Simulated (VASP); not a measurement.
# LaP (Fm-3m) in VASP: notebook

Runs on LaP. Level: PBE. Tasks: single point.

Program: VASP 6.6.1. These are calculated values, not measurements. Logs are shortened: lines on timing, memory, paths and dates and some standing lists are left out, and cuts for length are marked.

## 1. The structure

The structure is cubic, space group Fm-3m (No. 225). Conventional cell: a = 6.025 Å, b = 6.025 Å, c = 6.025 Å, α = 90.00°, β = 90.00°, γ = 90.00°. La (site symmetry m-3m) is surrounded by 6 P at 3.01 Å. P (site symmetry m-3m) is surrounded by 6 La at 3.01 Å.

## 2. Single point, PBE

File INCAR:

```
PREC     = Accurate       # precision mode
ENCUT    = 500            # plane-wave cutoff, eV
EDIFF    = 1E-6           # SCF threshold, eV
ISMEAR   = 0              # smearing method
SIGMA    = 0.02           # smearing width, eV
LREAL    = F              # projectors in reciprocal space
LASPH    = T              # aspherical terms in the spheres
NELM     = 60             # most SCF steps
ALGO     = Normal         # electronic algorithm
ISIF     = 2              # what is computed and relaxed
LWAVE    = F              # write WAVECAR
LCHARG   = T              # write CHGCAR
GGA      = PE             # functional
LELF     = T              # ELF
LVHAR    = T
```

File KPOINTS:

```
Automatic mesh
0
Gamma
  5 5 5
```

File POSCAR:

```
LaP
1.0
    0.0000000000      3.0125000000      3.0125000000
    3.0125000000      0.0000000000      3.0125000000
    3.0125000000      3.0125000000      0.0000000000
La P
1 1
Direct
    0.0000000000      0.0000000000      0.0000000000
    0.5000000000      0.5000000000      0.5000000000
```

Potentials or basis: VASP PAW PBE potentials, release 64 (La_GW, P_GW).

Started as:

```bash
> cat potpaw_PBE.64/La_GW/POTCAR potpaw_PBE.64/P_GW/POTCAR > POTCAR
> mpirun -np 1 vasp_std > vasp.out
```

OUTCAR:

```text
PREC = Accurate
   ENCUT = 500
   EDIFF = 1E-6
   ISMEAR = 0
   LREAL = F
   LASPH = T
   NELM = 60
   ISIF = 2
   GGA = PE

 ion  position               nearest neighbor table
   1  0.000  0.000  0.000-
   2  0.500  0.500  0.500-

  LATTYP: Found a face centered cubic cell.
 ALAT       =     6.0250000000

  Lattice vectors:

 A1 = (   0.0000000000,   3.0125000000,   3.0125000000)
 A2 = (   3.0125000000,   0.0000000000,   3.0125000000)
 A3 = (   3.0125000000,   3.0125000000,   0.0000000000)

Analysis of symmetry for initial positions (statically):
=====================================================================
 Subroutine PRICEL returns:
 Original cell was already a primitive cell.

 Routine SETGRP: Setting up the symmetry group for a
 face centered cubic supercell.

 Subroutine GETGRP returns: Found 48 space group operations
 (whereof 48 operations were pure point group operations)
 out of a pool of 48 trial point group operations.

The static configuration has the point symmetry O_h .

Analysis of symmetry for dynamics (positions and initial velocities):
=====================================================================
 Subroutine PRICEL returns:
 Original cell was already a primitive cell.

 Routine SETGRP: Setting up the symmetry group for a
 face centered cubic supercell.

 Subroutine GETGRP returns: Found 48 space group operations
 (whereof 48 operations were pure point group operations)
 out of a pool of 48 trial point group operations.

The dynamic configuration has the point symmetry O_h .

 Subroutine INISYM returns: Found 48 space group operations
 (whereof 48 operations are pure point group operations),
 and found     1 'primitive' translations

----------------------------------------------------------------------------------------

                                     Primitive cell

  volume of cell :      54.6778

  direct lattice vectors                    reciprocal lattice vectors
     0.000000000  3.012500000  3.012500000    -0.165975104  0.165975104  0.165975104
     3.012500000  0.000000000  3.012500000     0.165975104 -0.165975104  0.165975104
     3.012500000  3.012500000  0.000000000     0.165975104  0.165975104 -0.165975104

  length of vectors
     4.260318357  4.260318357  4.260318357     0.287477312  0.287477312  0.287477312

  position of ions in fractional coordinates (direct lattice)
     0.000000000  0.000000000  0.000000000
     0.500000000  0.500000000  0.500000000

  ion indices of the primitive-cell ions
   primitive index   ion index
                 1           1
                 2           2

----------------------------------------------------------------------------------------

 KPOINTS: Automatic mesh

Automatic generation of k-mesh.
 Grid dimensions read from file:
 generate k-points for:    5    5    5

 Generating k-lattice:

  Cartesian coordinates                     Fractional coordinates (reciprocal lattice)
    -0.033195021  0.033195021  0.033195021     0.200000000  0.000000000  0.000000000
     0.033195021 -0.033195021  0.033195021     0.000000000  0.200000000  0.000000000
     0.033195021  0.033195021 -0.033195021     0.000000000  0.000000000  0.200000000

  Length of vectors
     0.057495462  0.057495462  0.057495462

  Shift w.r.t. Gamma in fractional coordinates (k-lattice)
     0.000000000  0.000000000  0.000000000

 Subroutine IBZKPT returns following result:
 ===========================================

 Found     10 irreducible k-points:

 Following reciprocal coordinates:
            Coordinates               Weight
  0.000000  0.000000  0.000000      1.000000
  0.200000  0.000000  0.000000      8.000000
  0.400000  0.000000  0.000000      8.000000
  0.200000  0.200000  0.000000      6.000000
  0.400000  0.200000  0.000000     24.000000
 -0.400000  0.200000  0.000000     24.000000
 -0.200000  0.200000  0.000000     12.000000
  0.400000  0.400000  0.000000      6.000000
 -0.400000  0.400000  0.000000     12.000000
 -0.400000  0.400000  0.200000     24.000000
   k-points           NKPTS =     10   k-points in BZ     NKDIM =     10   number of bands    NBANDS=     12
   number of dos      NEDOS =    301   number of ions     NIONS =      2
   total plane-waves  NPLWV =  32768
   dimension x,y,z NGX =    32 NGY =   32 NGZ =   32
   dimension x,y,z NGXF=    64 NGYF=   64 NGZF=   64
   ions per type =               1   1
   NGX,Y,Z   is equivalent  to a cutoff of  12.49, 12.49, 12.49 a.u.
   NGXF,Y,Z  is equivalent  to a cutoff of  24.97, 24.97, 24.97 a.u.
 SYSTEM =  unknown system
   PREC   = accura    normal or accurate (medium, high low for compatibility)
   ISTART =      0    job   : 0-new  1-cont  2-samecut
   ICHARG =      2    charge: 1-file 2-atom 10-const
   ISPIN  =      1    spin polarized calculation?
   LNONCOLLINEAR =      F non collinear calculations
   LSORBIT =      F    spin-orbit coupling
   LASPH  =      T    aspherical Exc in radial PAW
   ENCUT  =  500.0 eV  36.75 Ry    6.06 a.u.   7.77  7.77  7.77*2*pi/ulx,y,z
   NELM   =     60;   NELMIN=  2; NELMDL= -5     # of ELM steps
   EDIFF  = 0.1E-05   stopping-criterion for ELM
   LREAL  =      F    real-space projection
   EDIFFG = 0.1E-04   stopping-criterion for IOM
   NSW    =      0    number of steps for IOM
   IBRION =     -1    ionic relax: 0-MD 1-quasi-New 2-CG
   NFREE  =      0    steps in history (QN), initial steepest desc. (CG)
   ISIF   =      2    stress and relaxation
   ISYM   =      2    0-nonsym 1-usesym 2-fastsym
   POTIM  = 0.5000    time-step for ionic-motion
   TEBEG  =    0.0;   TEEND  =   0.0 temperature during run
   PSTRESS=    0.0 pullay stress
   NELECT =      16.0000    total number of electrons
   NUPDOWN=      -1.0000    fix difference up-down
   EMIN   =  10.00;   EMAX   =-10.00  energy-range for DOS
   EFERMI =   0.00;   METHOD = LEGACY
   ISMEAR =     0;   SIGMA  =   0.02  broadening in eV -4-tet -1-fermi 0-gaus
   EFERMI_NEDOS =   21; number of points for ismear=-14 and -15
   IALGO  =     38    algorithm
   IMIX   =      4    mixing-type and parameters
     AMIX     =   0.40;   BMIX     =  1.00
     AMIX_MAG =   1.60;   BMIX_MAG =  1.00
  volume/ion in A,a.u.               =      27.34       184.49
  Fermi-wavevector in a.u.,A,eV,Ry     =   1.086870  2.053887 16.072390  1.181287
  Thomas-Fermi vector in A             =   2.223017
   LORBIT       =      0    0 simple, 1 ext, 2 COOP (PROOUT), +10 PAW based schemes
   GGA     = PE    functional components
   LHFCALC =     F    Hartree Fock is set to
   AEXX    =    0.0000 exact exchange contribution
   IVDW    =     0    specifies the selected vdW correction
   LEPSILON=     F    determine dielectric tensor
   LRPA    =     F    only Hartree local field effects (RPA)
 non-spin polarized calculation
 Gauss-broadening in eV      SIGMA  =   0.02
  energy-cutoff  :      500.00
  volume of cell :       54.68
 maximum number of plane-waves:      1411
   NGX = 15   NGY = 15   NGZ = 15

 number of electron      16.0000003 magnetization

 Free energy of the ion-electron system (eV)
  ---------------------------------------------------
  ext. energy  EPLUGINS =         0.00000000
  ---------------------------------------------------
  free energy    TOTEN  =       -13.23232996 eV

  energy without entropy =      -13.23178735  energy(sigma->0) =      -13.23205866

 E-fermi :   6.8187     XC(G=0):  -9.8426

 val. band max:        6.6130602099   @ k =   0.4000   0.4000   0.0000
 cond. band min:       6.8186836214   @ k =   0.4000   0.4000   0.0000
 fundamental gap:      0.2056234114
 Fermi energy:         6.8186764824

 k-point     1 :       0.0000    0.0000    0.0000
  band No.  band energies     occupation
      1     -24.9840      2.00000
      2      -8.4997      2.00000
      3      -8.4997      2.00000
      4      -8.4997      2.00000
      5      -2.3895      2.00000
      6       6.8661      0.00081
      7       6.8661      0.00081
      8       6.8661      0.00081
      9       8.5791      0.00000
     10       8.5798      0.00000
     11       8.5854      0.00000
     12       9.3998      0.00000

 k-point     2 :       0.2000    0.0000    0.0000
  band No.  band energies     occupation
      1     -24.9673      2.00000
      2      -8.7591      2.00000
      3      -8.5175      2.00000
      4      -8.5175      2.00000
      5      -1.8991      2.00000
      6       5.5010      2.00000
      7       6.0246      2.00000
      8       6.0246      2.00000
      9       8.6199      0.00000
     10       9.0312      0.00000
     11       9.0379      0.00000
     12       9.7751      0.00000

 k-point     3 :       0.4000    0.0000    0.0000
  band No.  band energies     occupation
      1     -24.9401      2.00000
      2      -9.1284      2.00000
      3      -8.5458      2.00000
      4      -8.5458      2.00000
      5      -1.0620      2.00000
      6       3.9757      2.00000
      7       5.2200      2.00000
      8       5.2200      2.00000
      9       9.1099      0.00000
     10       9.4918      0.00000
     11       9.5446      0.00000
     12       9.8248      0.00000

 k-point     4 :       0.2000    0.2000    0.0000
  band No.  band energies     occupation
      1     -24.9619      2.00000
      2      -8.7323      2.00000
      3      -8.5686      2.00000
      4      -8.5686      2.00000
      5      -1.8931      2.00000
      6       5.0008      2.00000
      7       6.5579      2.00000
      8       6.5579      2.00000
      9       7.6726      0.00000
     10       9.4320      0.00000
     11       9.5348      0.00000
     12       9.6135      0.00000

 k-point     5 :       0.4000    0.2000    0.0000
  band No.  band energies     occupation
      1     -24.9384      2.00000
      2      -8.9841      2.00000
      3      -8.6265      2.00000
      4      -8.6073      2.00000
      5      -1.4992      2.00000
      6       4.6136      2.00000
      7       5.6634      2.00000
      8       5.9271      2.00000
      9       8.0743      0.00000
     10       9.5789      0.00000
     11       9.6079      0.00000
     12       9.8064      0.00000

 k-point     6 :      -0.4000    0.2000    0.0000
  band No.  band energies     occupation
      1     -24.9293      2.00000
      2      -9.0764      2.00000
      3      -8.7016      2.00000
      4      -8.5809      2.00000
      5      -1.2212      2.00000
      6       4.2694      2.00000
      7       5.3210      2.00000
      8       5.5224      2.00000
      9       9.1526      0.00000
     10       9.4159      0.00000
     11       9.5444      0.00000
     12       9.7943      0.00000

 k-point     7 :      -0.2000    0.2000    0.0000
  band No.  band energies     occupation
      1     -24.9472      2.00000
      2      -8.9311      2.00000
      3      -8.6512      2.00000
      4      -8.5252      2.00000
      5      -1.4547      2.00000
      6       4.5351      2.00000
      7       5.3631      2.00000
      8       5.9973      2.00000
      9       8.8792      0.00000
     10       9.1678      0.00000
     11       9.5566      0.00000
     12       9.7074      0.00000

 k-point     8 :       0.4000    0.4000    0.0000
  band No.  band energies     occupation
      1     -24.9265      2.00000
      2      -8.9707      2.00000
      3      -8.6783      2.00000
      4      -8.6783      2.00000
      5      -1.9150      2.00000
      6       5.4466      2.00000
      7       6.6131      2.00000
      8       6.6131      2.00000
      9       6.8187      0.99960
     10       9.6693      0.00000
     11       9.7093      0.00000
     12       9.7845      0.00000

 k-point     9 :      -0.4000    0.4000    0.0000
  band No.  band energies     occupation
      1     -24.9209      2.00000
      2      -8.9430      2.00000
      3      -8.8175      2.00000
      4      -8.6624      2.00000
      5      -1.7559      2.00000
      6       5.5008      2.00000
      7       5.8219      2.00000
      8       6.0766      2.00000
      9       7.8019      0.00000
     10       9.6368      0.00000
     11       9.6447      0.00000
     12       9.7820      0.00000

 k-point    10 :      -0.4000    0.4000    0.2000
  band No.  band energies     occupation
      1     -24.9241      2.00000
      2      -8.9525      2.00000
      3      -8.7816      2.00000
      4      -8.6715      2.00000
      5      -1.5461      2.00000
      6       4.9410      2.00000
      7       5.6204      2.00000
      8       5.8462      2.00000
      9       8.5933      0.00000
     10       9.3852      0.00000
     11       9.7082      0.00000
     12       9.7572      0.00000

------------------------ aborting loop because EDIFF is reached ----------------------------------------

  FORCE on cell =-STRESS in cart. coord.  units (eV):
  Direction    XX          YY          ZZ          XY          YZ          ZX
  --------------------------------------------------------------------------------------
  -------------------------------------------------------------------------------------
  Total        0.3551508      0.3551508      0.3551508      0.0000000      0.0000000      0.0000000
  in kB       10.4066808     10.4066808     10.4066808      0.0000000      0.0000000      0.0000000
  external PRESSURE =      10.4066808 kB  Pullay stress =       0.0000000 kB

 VOLUME and BASIS-vectors are now :
 -----------------------------------------------------------------------------
  energy-cutoff  :      500.00
  volume of cell :       54.68
      direct lattice vectors                 reciprocal lattice vectors
     0.000000000  3.012500000  3.012500000    -0.165975104  0.165975104  0.165975104
     3.012500000  0.000000000  3.012500000     0.165975104 -0.165975104  0.165975104
     3.012500000  3.012500000  0.000000000     0.165975104  0.165975104 -0.165975104

 POSITION                                       TOTAL-FORCE (eV/Angst)
 -----------------------------------------------------------------------------------
      0.00000      0.00000      0.00000        -0.000000     -0.000000     -0.000000
      3.01250      3.01250      3.01250         0.000000      0.000000      0.000000
 -----------------------------------------------------------------------------------
    total drift:                                0.000000     -0.000000     -0.000000

  FREE ENERGIE OF THE ION-ELECTRON SYSTEM (eV)
  ---------------------------------------------------
  free  energy   TOTEN  =       -13.2323299623 eV

  energy  without entropy=      -13.2317873530  energy(sigma->0) =      -13.23205866
```

It took 27 s on 1 thread of AMD EPYC 7R43 (Zen 3), shared host; peak memory 0.14 GiB.

Results:

```
Free energy            : -13.2323 eV
Pressure               : 1.0 GPa
Band gap on the k mesh : none (metal or under the smearing width)
```

Caveat: the k mesh is coarse (spacing up to 0.36 Å⁻¹), so the values aren't converged. The run has no spin-orbit coupling, so splittings on La are missing.

## 3. Single point, PBE

File INCAR:

```
ALGO = Fast
EDIFF = 1E-7
ENCUT = 500
GGA = PE
ISIF = 2
ISMEAR = 0
LASPH = True
LCHARG = True
LELF = True
LREAL = False
LVHAR = True
LWAVE = False
NELM = 80
PREC = Accurate
SIGMA = 0.02
```

File KPOINTS:

```
k-points
0
Gamma
  5 5 5
```

POSCAR is that of step 2.

Potentials or basis: VASP PAW PBE potentials, release 64 (La_GW, P_GW).

Started as:

```bash
> cat potpaw_PBE.64/La_GW/POTCAR potpaw_PBE.64/P_GW/POTCAR > POTCAR
> mpirun -np 1 vasp_std > vasp.out
```

Run time: 26 s. Hardware: 1 thread of Intel Xeon Platinum 8488C (Sapphire Rapids), shared host; peak memory 0.18 GiB.

Results (log left out):

```yaml
Free_energy: -13.2323 eV
Pressure: 1.0 GPa
Band_gap_on_the_k_mesh: none (metal or under the smearing width)
```

Levels at points of the mesh, in eV from the Fermi level:
| k point | band 5 | band 6 | band 7 | band 8 | band 9 | band 10 | band 11 | band 12 |
| --- | --- | --- | --- | --- | --- | --- | --- | --- |
| (0.00, 0.00, 0.00) | -9.21 | 0.05 | 0.05 | 0.05 | 1.76 | 1.76 | 1.76 | 2.58 |

Caveat: the k mesh is coarse (spacing up to 0.36 Å⁻¹), so the values aren't converged. The run has no spin-orbit coupling, so splittings on La are missing.

## 4. Single point, PBE

File INCAR:

```
SYSTEM = LaP
  PREC = Accurate
  ENCUT = 450
  EDIFF = 1E-6
  ISMEAR = 0
  SIGMA = 0.02
  LREAL = .FALSE.
  LASPH = .TRUE.
  NELM = 100
  ALGO = Normal
  ISIF = 2
  LWAVE = .FALSE.
  LCHARG = .FALSE.
  GGA = PE
  NBANDS = 15
```

File KPOINTS:

```
regular mesh
0
G
  4 4 4
  0 0 0
```

POSCAR is that of step 3.

Started as:

```bash
> cat potpaw_PBE.64/La_GW/POTCAR potpaw_PBE.64/P_GW/POTCAR > POTCAR
> mpirun -np 1 vasp_std > vasp.out
```

Wall time 11 s (1 thread of Intel Xeon Platinum 8488C (Sapphire Rapids), shared host); peak memory 0.17 GiB.

It converged, with:

| Property | Result |
| --- | --- |
| Free energy | -13.2092 eV |
| Pressure | 0.9 GPa |
| Band gap on the k mesh | none (metal or under the smearing width) |

Levels at points of the mesh, in eV from the Fermi level:
```tsv
k point	band 6	band 7	band 8	band 9	band 10	band 11
(0.00, 0.00, 0.00)	0.08	0.08	0.08	1.80	1.80	1.80
(0.50, 0.00, 0.00)	-3.05	-1.67	-1.67	2.48	2.75	2.75
(0.50, 0.50, 0.00)	-0.89	-0.13	-0.13	-0.08	2.89	2.93
```

Caveat: the k mesh is coarse (spacing up to 0.45 Å⁻¹), so the values aren't converged.
